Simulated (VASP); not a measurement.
# TiPd (Pm-3m) in VASP: further runs

Runs on TiPd. Level: PBEsol. Tasks: single point.

All numbers are computed with VASP 6.6.1; they aren't measurements. Logs are shortened: lines on timing, memory, paths and dates and some standing lists are left out, and cuts for length are marked.

## (1) The cell of the first run

It takes space group Pm-3m (No. 221, cubic). The conventional cell has a = 3.093 Å, b = 3.093 Å, c = 3.093 Å, α = 90.00°, β = 90.00°, γ = 90.00°. Ti (site symmetry m-3m) has 8 Pd at 2.68 Å and 6 Ti at 3.09 Å within 3.5 Å. Within 3.5 Å of Pd (site symmetry m-3m) lie 8 Ti at 2.68 Å and 6 Pd at 3.09 Å.

## (2) Single point, PBEsol

INCAR

```
SYSTEM = TiPd
ALGO     = Normal         ! electronic algorithm
EDIFF    = 1E-6           ! SCF threshold, eV
ENCUT    = 520            ! plane-wave cutoff, eV
GGA      = PS             ! functional
ISIF     = 2              ! what is computed and relaxed
ISMEAR   = -1             ! smearing method
LASPH    = .True.         ! aspherical terms in the spheres
LCHARG   = .False.        ! write CHGCAR
LREAL    = .False.        ! projectors in reciprocal space
LWAVE    = .False.        ! write WAVECAR
NBANDS   = 18             ! bands
NELM     = 60             ! most SCF steps
PREC     = Accurate       ! precision mode
SIGMA    = 0.1            ! smearing width, eV
```

KPOINTS

```
k-points
0
Gamma
  9 9 9
  0 0 0
```

POSCAR

```
TiPd
1.0
    3.0928324674      0.0000000000      0.0000000000
    0.0000000000      3.0928324674      0.0000000000
    0.0000000000      0.0000000000      3.0928324674
Ti Pd
1 1
Direct
    0.5000000000      0.5000000000      0.5000000000
    0.0000000000      0.0000000000      0.0000000000
```

Potentials or basis: VASP PAW PBE potentials, release 64 (Ti_sv, Pd).

Launch:

```
$ cat potpaw_PBE.64/Ti_sv/POTCAR potpaw_PBE.64/Pd/POTCAR > POTCAR
$ mpirun -np 1 vasp_std > vasp.out
```

OUTCAR:

```text
SYSTEM = TiPd
   EDIFF = 1E-6
   ENCUT = 520
   GGA = PS
   ISIF = 2
   ISMEAR = -1
   LASPH = .True.
   LREAL = .False.
   NELM = 60
   PREC = Accurate

 ion  position               nearest neighbor table
   1  0.500  0.500  0.500-   2 2.68   2 2.68   2 2.68   2 2.68   2 2.68   2 2.68   2 2.68   2 2.68

   2  0.000  0.000  0.000-   1 2.68   1 2.68   1 2.68   1 2.68   1 2.68   1 2.68   1 2.68   1 2.68

  LATTYP: Found a simple cubic cell.
 ALAT       =     3.0928324674

  Lattice vectors:

 A1 = (   3.0928324674,   0.0000000000,   0.0000000000)
 A2 = (   0.0000000000,   3.0928324674,   0.0000000000)
 A3 = (   0.0000000000,   0.0000000000,   3.0928324674)

Analysis of symmetry for initial positions (statically):
=====================================================================
 Subroutine PRICEL returns:
 Original cell was already a primitive cell.

 Routine SETGRP: Setting up the symmetry group for a
 simple cubic supercell.

 Subroutine GETGRP returns: Found 48 space group operations
 (whereof 48 operations were pure point group operations)
 out of a pool of 48 trial point group operations.

The static configuration has the point symmetry O_h .

Analysis of symmetry for dynamics (positions and initial velocities):
=====================================================================
 Subroutine PRICEL returns:
 Original cell was already a primitive cell.

 Routine SETGRP: Setting up the symmetry group for a
 simple cubic supercell.

 Subroutine GETGRP returns: Found 48 space group operations
 (whereof 48 operations were pure point group operations)
 out of a pool of 48 trial point group operations.

The dynamic configuration has the point symmetry O_h .

 Subroutine INISYM returns: Found 48 space group operations
 (whereof 48 operations are pure point group operations),
 and found     1 'primitive' translations

----------------------------------------------------------------------------------------

                                     Primitive cell

  volume of cell :      29.5848

  direct lattice vectors                    reciprocal lattice vectors
     3.092832467  0.000000000  0.000000000     0.323328215  0.000000000  0.000000000
     0.000000000  3.092832467  0.000000000     0.000000000  0.323328215  0.000000000
     0.000000000  0.000000000  3.092832467     0.000000000  0.000000000  0.323328215

  length of vectors
     3.092832467  3.092832467  3.092832467     0.323328215  0.323328215  0.323328215

[... 79 lines left out ...]
   NELM   =     60;   NELMIN=  2; NELMDL= -5     # of ELM steps
   EDIFF  = 0.1E-05   stopping-criterion for ELM
   LREAL  =      F    real-space projection
   EDIFFG = 0.1E-04   stopping-criterion for IOM
   NSW    =      0    number of steps for IOM
   IBRION =     -1    ionic relax: 0-MD 1-quasi-New 2-CG
   NFREE  =      0    steps in history (QN), initial steepest desc. (CG)
   ISIF   =      2    stress and relaxation
   ISYM   =      2    0-nonsym 1-usesym 2-fastsym
   POTIM  = 0.5000    time-step for ionic-motion
   TEBEG  =    0.0;   TEEND  =   0.0 temperature during run
   PSTRESS=    0.0 pullay stress
   NELECT =      22.0000    total number of electrons
   NUPDOWN=      -1.0000    fix difference up-down
   EMIN   =  10.00;   EMAX   =-10.00  energy-range for DOS
   EFERMI =   0.00;   METHOD = LEGACY
   ISMEAR =    -1;   SIGMA  =   0.10  broadening in eV -4-tet -1-fermi 0-gaus
   EFERMI_NEDOS =   21; number of points for ismear=-14 and -15
   IALGO  =     38    algorithm
   IMIX   =      4    mixing-type and parameters
     AMIX     =   0.40;   BMIX     =  1.00
     AMIX_MAG =   1.60;   BMIX_MAG =  1.00
  volume/ion in A,a.u.               =      14.79        99.82
  Fermi-wavevector in a.u.,A,eV,Ry     =   1.483176  2.802796 29.930243  2.199811
  Thomas-Fermi vector in A             =   2.596870
   LORBIT       =      0    0 simple, 1 ext, 2 COOP (PROOUT), +10 PAW based schemes
   GGA     = PS    functional components
   LHFCALC =     F    Hartree Fock is set to
   AEXX    =    0.0000 exact exchange contribution
   IVDW    =     0    specifies the selected vdW correction
   LEPSILON=     F    determine dielectric tensor
   LRPA    =     F    only Hartree local field effects (RPA)
 non-spin polarized calculation
  energy-cutoff  :      520.00
  volume of cell :       29.58
 maximum number of plane-waves:       812
 NGX is ok and might be reduce to    24
   NGX = 11   NGY = 11   NGZ = 11

 number of electron      22.0000007 magnetization

 Free energy of the ion-electron system (eV)
  ---------------------------------------------------
  ext. energy  EPLUGINS =         0.00000000
  ---------------------------------------------------
  free energy    TOTEN  =       -15.28232937 eV

  energy without entropy =      -15.18302011  energy(sigma->0) =      -15.23267474

 E-fermi :  10.7124     XC(G=0): -12.9107

 val. band max:       10.7094375609   @ k =   0.3333   0.2222   0.0000
 cond. band min:      10.7178799579   @ k =   0.3333   0.3333   0.0000
 fundamental gap:      0.0084423969
 Fermi energy:        10.7124192793

 k-point     1 :       0.0000    0.0000    0.0000
  band No.  band energies     occupation
      1     -46.4662      2.00000
      2     -22.7104      2.00000
      3     -22.7104      2.00000
      4     -22.7104      2.00000
      5       2.9193      2.00000
      6       5.0016      2.00000
[... 481 lines left out ...]
      5       5.2804      2.00000
      6       5.5564      2.00000
[... 10 lines left out ...]
     17      19.4143      0.00000
     18      21.0441      0.00000

 [... further k-points ...]

------------------------ aborting loop because EDIFF is reached ----------------------------------------

  FORCE on cell =-STRESS in cart. coord.  units (eV):
  Direction    XX          YY          ZZ          XY          YZ          ZX
  --------------------------------------------------------------------------------------
  -------------------------------------------------------------------------------------
  Total        1.3120850      1.3120850      1.3120850     -0.0000000      0.0000000      0.0000000
  in kB       71.0564250     71.0564250     71.0564250     -0.0000000      0.0000000      0.0000000
  external PRESSURE =      71.0564250 kB  Pullay stress =       0.0000000 kB

 VOLUME and BASIS-vectors are now :
 -----------------------------------------------------------------------------
  energy-cutoff  :      520.00
  volume of cell :       29.58
      direct lattice vectors                 reciprocal lattice vectors
     3.092832467  0.000000000  0.000000000     0.323328215  0.000000000  0.000000000
     0.000000000  3.092832467  0.000000000     0.000000000  0.323328215  0.000000000
     0.000000000  0.000000000  3.092832467     0.000000000  0.000000000  0.323328215

 POSITION                                       TOTAL-FORCE (eV/Angst)
 -----------------------------------------------------------------------------------
      1.54642      1.54642      1.54642         0.000000      0.000000      0.000000
      0.00000      0.00000      0.00000         0.000000      0.000000      0.000000
 -----------------------------------------------------------------------------------
    total drift:                                0.000000      0.000000     -0.000000

  FREE ENERGIE OF THE ION-ELECTRON SYSTEM (eV)
  ---------------------------------------------------
  free  energy   TOTEN  =       -15.2823293714 eV

  energy  without entropy=      -15.1830201098  energy(sigma->0) =      -15.23267474
```

Run time: 33 s. Hardware: 1 thread of AMD EPYC 7R13, shared host; peak memory 0.12 GiB.

What came out:

- Free energy: -15.2823 eV
- Pressure: 7.1 GPa
- Band gap on the k mesh: zero (band 11 reaches 11.20 eV, above the bottom of band 12 at 9.34 eV)

Caveat: the PAW data sets were made with another functional, which shifts forces and pressure a little.

## (3) Single point, PBEsol

This run uses another cell than the first one, of 16.72 Å³/atom, 1.130 times its volume.

INCAR

```
  PREC = Accurate
  ENCUT = 520
  EDIFF = 1E-6
  ISMEAR = -1
  SIGMA = 0.1
  LREAL = False
  LASPH = True
  NELM = 60
  ALGO = Normal
  ISIF = 2
  LWAVE = False
  LCHARG = False
  GGA = PS
  NBANDS = 18
```

KPOINTS

```
regular mesh
0
Gamma
  9 9 9
```

POSCAR

```
TiPd
1.0
    3.2218469041      0.0000000000      0.0000000000
    0.0000000000      3.2218469041      0.0000000000
    0.0000000000      0.0000000000      3.2218469041
Ti Pd
1 1
Direct
    0.5000000000      0.5000000000      0.5000000000
    0.0000000000      0.0000000000      0.0000000000
```

Potentials or basis: VASP PAW PBE potentials, release 64 (Ti_sv, Pd).

Launch:

```
$ cat potpaw_PBE.64/Ti_sv/POTCAR potpaw_PBE.64/Pd/POTCAR > POTCAR
$ mpirun -np 1 vasp_std > vasp.out
```

OUTCAR:

```text
PREC = Accurate
   ENCUT = 520
   EDIFF = 1E-6
   ISMEAR = -1
   LREAL = False
   LASPH = True
   NELM = 60
   ISIF = 2
   GGA = PS

 ion  position               nearest neighbor table
   1  0.500  0.500  0.500-   2 2.79   2 2.79   2 2.79   2 2.79   2 2.79   2 2.79   2 2.79   2 2.79

   2  0.000  0.000  0.000-   1 2.79   1 2.79   1 2.79   1 2.79   1 2.79   1 2.79   1 2.79   1 2.79

  LATTYP: Found a simple cubic cell.
 ALAT       =     3.2218469041

  Lattice vectors:

 A1 = (   3.2218469041,   0.0000000000,   0.0000000000)
 A2 = (   0.0000000000,   3.2218469041,   0.0000000000)
 A3 = (   0.0000000000,   0.0000000000,   3.2218469041)

Analysis of symmetry for initial positions (statically):
=====================================================================
 Subroutine PRICEL returns:
 Original cell was already a primitive cell.

 Routine SETGRP: Setting up the symmetry group for a
 simple cubic supercell.

 Subroutine GETGRP returns: Found 48 space group operations
 (whereof 48 operations were pure point group operations)
 out of a pool of 48 trial point group operations.

The static configuration has the point symmetry O_h .

Analysis of symmetry for dynamics (positions and initial velocities):
=====================================================================
 Subroutine PRICEL returns:
 Original cell was already a primitive cell.

 Routine SETGRP: Setting up the symmetry group for a
 simple cubic supercell.

 Subroutine GETGRP returns: Found 48 space group operations
 (whereof 48 operations were pure point group operations)
 out of a pool of 48 trial point group operations.

The dynamic configuration has the point symmetry O_h .

 Subroutine INISYM returns: Found 48 space group operations
 (whereof 48 operations are pure point group operations),
 and found     1 'primitive' translations

----------------------------------------------------------------------------------------

                                     Primitive cell
[... 109 lines left out ...]
   IMIX   =      4    mixing-type and parameters
     AMIX     =   0.40;   BMIX     =  1.00
     AMIX_MAG =   1.60;   BMIX_MAG =  1.00
  volume/ion in A,a.u.               =      16.72       112.84
  Fermi-wavevector in a.u.,A,eV,Ry     =   1.423784  2.690562 27.581205  2.027161
  Thomas-Fermi vector in A             =   2.544345
   LORBIT       =      0    0 simple, 1 ext, 2 COOP (PROOUT), +10 PAW based schemes
   GGA     = PS    functional components
   LHFCALC =     F    Hartree Fock is set to
   AEXX    =    0.0000 exact exchange contribution
   IVDW    =     0    specifies the selected vdW correction
   LEPSILON=     F    determine dielectric tensor
   LRPA    =     F    only Hartree local field effects (RPA)
 non-spin polarized calculation
  energy-cutoff  :      520.00
  volume of cell :       33.44
 maximum number of plane-waves:       922
 NGX is ok and might be reduce to    24
   NGX = 11   NGY = 11   NGZ = 11

 number of electron      21.9999989 magnetization

 Free energy of the ion-electron system (eV)
  ---------------------------------------------------
  ext. energy  EPLUGINS =         0.00000000
  ---------------------------------------------------
  free energy    TOTEN  =       -15.20180906 eV

  energy without entropy =      -15.09003984  energy(sigma->0) =      -15.14592445

 E-fermi :   8.9743     XC(G=0): -12.2301

 val. band max:        8.9718501018   @ k =   0.4444   0.2222   0.0000
 cond. band min:       8.9909653279   @ k =   0.3333   0.3333   0.1111
 fundamental gap:      0.0191152261
 Fermi energy:         8.9742822917

 k-point     1 :       0.0000    0.0000    0.0000
  band No.  band energies     occupation
      1     -48.4018      2.00000
      2     -24.6538      2.00000
      3     -24.6538      2.00000
      4     -24.6538      2.00000
      5       1.8443      2.00000
      6       4.1309      2.00000
[... 481 lines left out ...]
      5       4.2355      2.00000
      6       4.5360      2.00000
[... 10 lines left out ...]
     17      16.5694      0.00000
     18      18.0789      0.00000

 [... further k-points ...]

------------------------ aborting loop because EDIFF is reached ----------------------------------------

  FORCE on cell =-STRESS in cart. coord.  units (eV):
  Direction    XX          YY          ZZ          XY          YZ          ZX
  --------------------------------------------------------------------------------------
  -------------------------------------------------------------------------------------
  Total       -2.4635267     -2.4635267     -2.4635267     -0.0000000      0.0000000     -0.0000000
  in kB     -118.0193355   -118.0193355   -118.0193355     -0.0000000      0.0000000     -0.0000000
  external PRESSURE =    -118.0193355 kB  Pullay stress =       0.0000000 kB

 VOLUME and BASIS-vectors are now :
 -----------------------------------------------------------------------------
  energy-cutoff  :      520.00
  volume of cell :       33.44
      direct lattice vectors                 reciprocal lattice vectors
     3.221846904  0.000000000  0.000000000     0.310380980  0.000000000  0.000000000
     0.000000000  3.221846904  0.000000000     0.000000000  0.310380980  0.000000000
     0.000000000  0.000000000  3.221846904     0.000000000  0.000000000  0.310380980

 POSITION                                       TOTAL-FORCE (eV/Angst)
 -----------------------------------------------------------------------------------
      1.61092      1.61092      1.61092         0.000000      0.000000      0.000000
      0.00000      0.00000      0.00000         0.000000      0.000000      0.000000
 -----------------------------------------------------------------------------------
    total drift:                                0.000000      0.000000     -0.000000

  FREE ENERGIE OF THE ION-ELECTRON SYSTEM (eV)
  ---------------------------------------------------
  free  energy   TOTEN  =       -15.2018090612 eV

  energy  without entropy=      -15.0900398365  energy(sigma->0) =      -15.14592445
```

OSZICAR:

```text
N       E                     dE             d eps       ncg     rms          rms(c)
DAV:   1     0.188608793698E+03    0.18861E+03   -0.11233E+04  1260   0.138E+03
DAV:   2    -0.378309770635E+01   -0.19239E+03   -0.18676E+03  1320   0.362E+02
DAV:   3    -0.171026677558E+02   -0.13320E+02   -0.13162E+02  1922   0.871E+01
DAV:   4    -0.177169473236E+02   -0.61428E+00   -0.60885E+00  1526   0.147E+01
DAV:   5    -0.177340091815E+02   -0.17062E-01   -0.17054E-01  1492   0.244E+00    0.108E+01
DAV:   6    -0.160040072342E+02    0.17300E+01   -0.15274E+01  1336   0.336E+01    0.887E+00
DAV:   7    -0.154762103577E+02    0.52780E+00   -0.10120E+01  1350   0.244E+01    0.365E+00
DAV:   8    -0.152054712398E+02    0.27074E+00   -0.81837E-01  1374   0.810E+00    0.948E-01
DAV:   9    -0.152073063399E+02   -0.18351E-02   -0.10546E-01  1422   0.262E+00    0.739E-01
DAV:  10    -0.152020677117E+02    0.52386E-02   -0.26497E-02  1376   0.147E+00    0.163E-01
DAV:  11    -0.152018932939E+02    0.17442E-03   -0.11182E-03  1394   0.258E-01    0.940E-02
DAV:  12    -0.152018172027E+02    0.76091E-04   -0.31260E-04  1338   0.169E-01    0.226E-02
DAV:  13    -0.152018090282E+02    0.81745E-05   -0.23669E-05  1414   0.348E-02    0.909E-03
DAV:  14    -0.152018090612E+02   -0.32938E-07   -0.51105E-06  1286   0.147E-02
   1 F= -.15201809E+02 E0= -.15145924E+02  d E =-.111769E+00
```

stdout:

```text
POSCAR found type information on POSCAR TiPd
 POSCAR found :  2 types and       2 ions
 scaLAPACK will be used
 -----------------------------------------------------------------------------
|                                                                             |
|                                                                             |
|     You enforced a specific xc type in the INCAR file but a different       |
|     I HOPE YOU KNOW WHAT YOU ARE DOING!                                     |
|                                                                             |
 -----------------------------------------------------------------------------

 LDA part: xc-table for (Slater+PW92), standard interpolation
 POSCAR, INCAR and KPOINTS ok, starting setup
 FFT: planning ... GRIDC
 FFT: planning ... GRID_SOFT
 FFT: planning ... GRID
 WAVECAR not read
 entering main loop
```

It took 34 s on 1 thread of AMD EPYC 7R13, shared host; peak memory 0.12 GiB.

Results:

| Property | Result |
| --- | --- |
| Free energy | -15.2018 eV |
| Pressure | -11.8 GPa |
| Band gap on the k mesh | zero (band 11 reaches 9.39 eV, above the bottom of band 12 at 7.79 eV) |

Caveat: the PAW data sets were made with another functional, which shifts forces and pressure a little.

## (4) Single point, PBEsol

This run uses another cell than the first one, of 17.37 Å³/atom, 1.174 times its volume.

INCAR

```
SYSTEM = TiPd
ALGO = Normal
EDIFF = 1E-7
ENCUT = 520
GGA = PS
ISIF = 2
ISMEAR = -1
LASPH = .TRUE.
LCHARG = .FALSE.
LREAL = .FALSE.
LWAVE = .FALSE.
NBANDS = 18
NELM = 80
PREC = Accurate
SIGMA = 0.1
```

KPOINTS

```
k-points
0
G
  9 9 9
  0 0 0
```

POSCAR

```
TiPd
1.0
    3.2626341063      0.0000000000      0.0000000000
    0.0000000000      3.2626341063      0.0000000000
    0.0000000000      0.0000000000      3.2626341063
Ti Pd
1 1
Direct
    0.5000000000      0.5000000000      0.5000000000
    0.0000000000      0.0000000000      0.0000000000
```

Launch:

```
$ cat potpaw_PBE.64/Ti_sv/POTCAR potpaw_PBE.64/Pd/POTCAR > POTCAR
$ mpirun -np 1 vasp_std > vasp.out
```

Wall time 37 s (1 thread of AMD EPYC 7R13, shared host); peak memory 0.12 GiB.

The run converged. Its results:

- Free energy: -15.0920 eV
- Pressure: -15.6 GPa
- Band gap on the k mesh: zero (band 11 reaches 8.87 eV, above the bottom of band 12 at 7.35 eV)

Levels at points of the mesh, in eV from the Fermi level:
```
           k point  band 7  band 8  band 9  band 10  band 11  band 12  band 13  band 14  band 15  band 16
(0.00, 0.00, 0.00)   -4.60   -2.77   -2.77    -2.77     0.40     0.40     1.89     1.89     1.89     7.50
```

Caveat: the PAW data sets were made with another functional, which shifts forces and pressure a little.

## (5) Summary

```tsv
cell	gap on the mesh (eV)	pressure (GPa)
a = 3.093 Å, 2 atoms	none	7.1
a = 3.222 Å, 2 atoms	none	-11.8
a = 3.263 Å, 2 atoms	none	-15.6
```

Alike in all rows: task single point; level PBEsol; potentials or basis VASP PAW PBE potentials, release 64 (Ti_sv, Pd); no spin polarisation; k mesh 9 × 9 × 9; cutoff (eV) 520; smearing fermi-dirac 0.1 eV.

Caveats: the PAW data sets were made with another functional, which shifts forces and pressure a little.

Absolute energies hang on the potentials; compare differences alone.
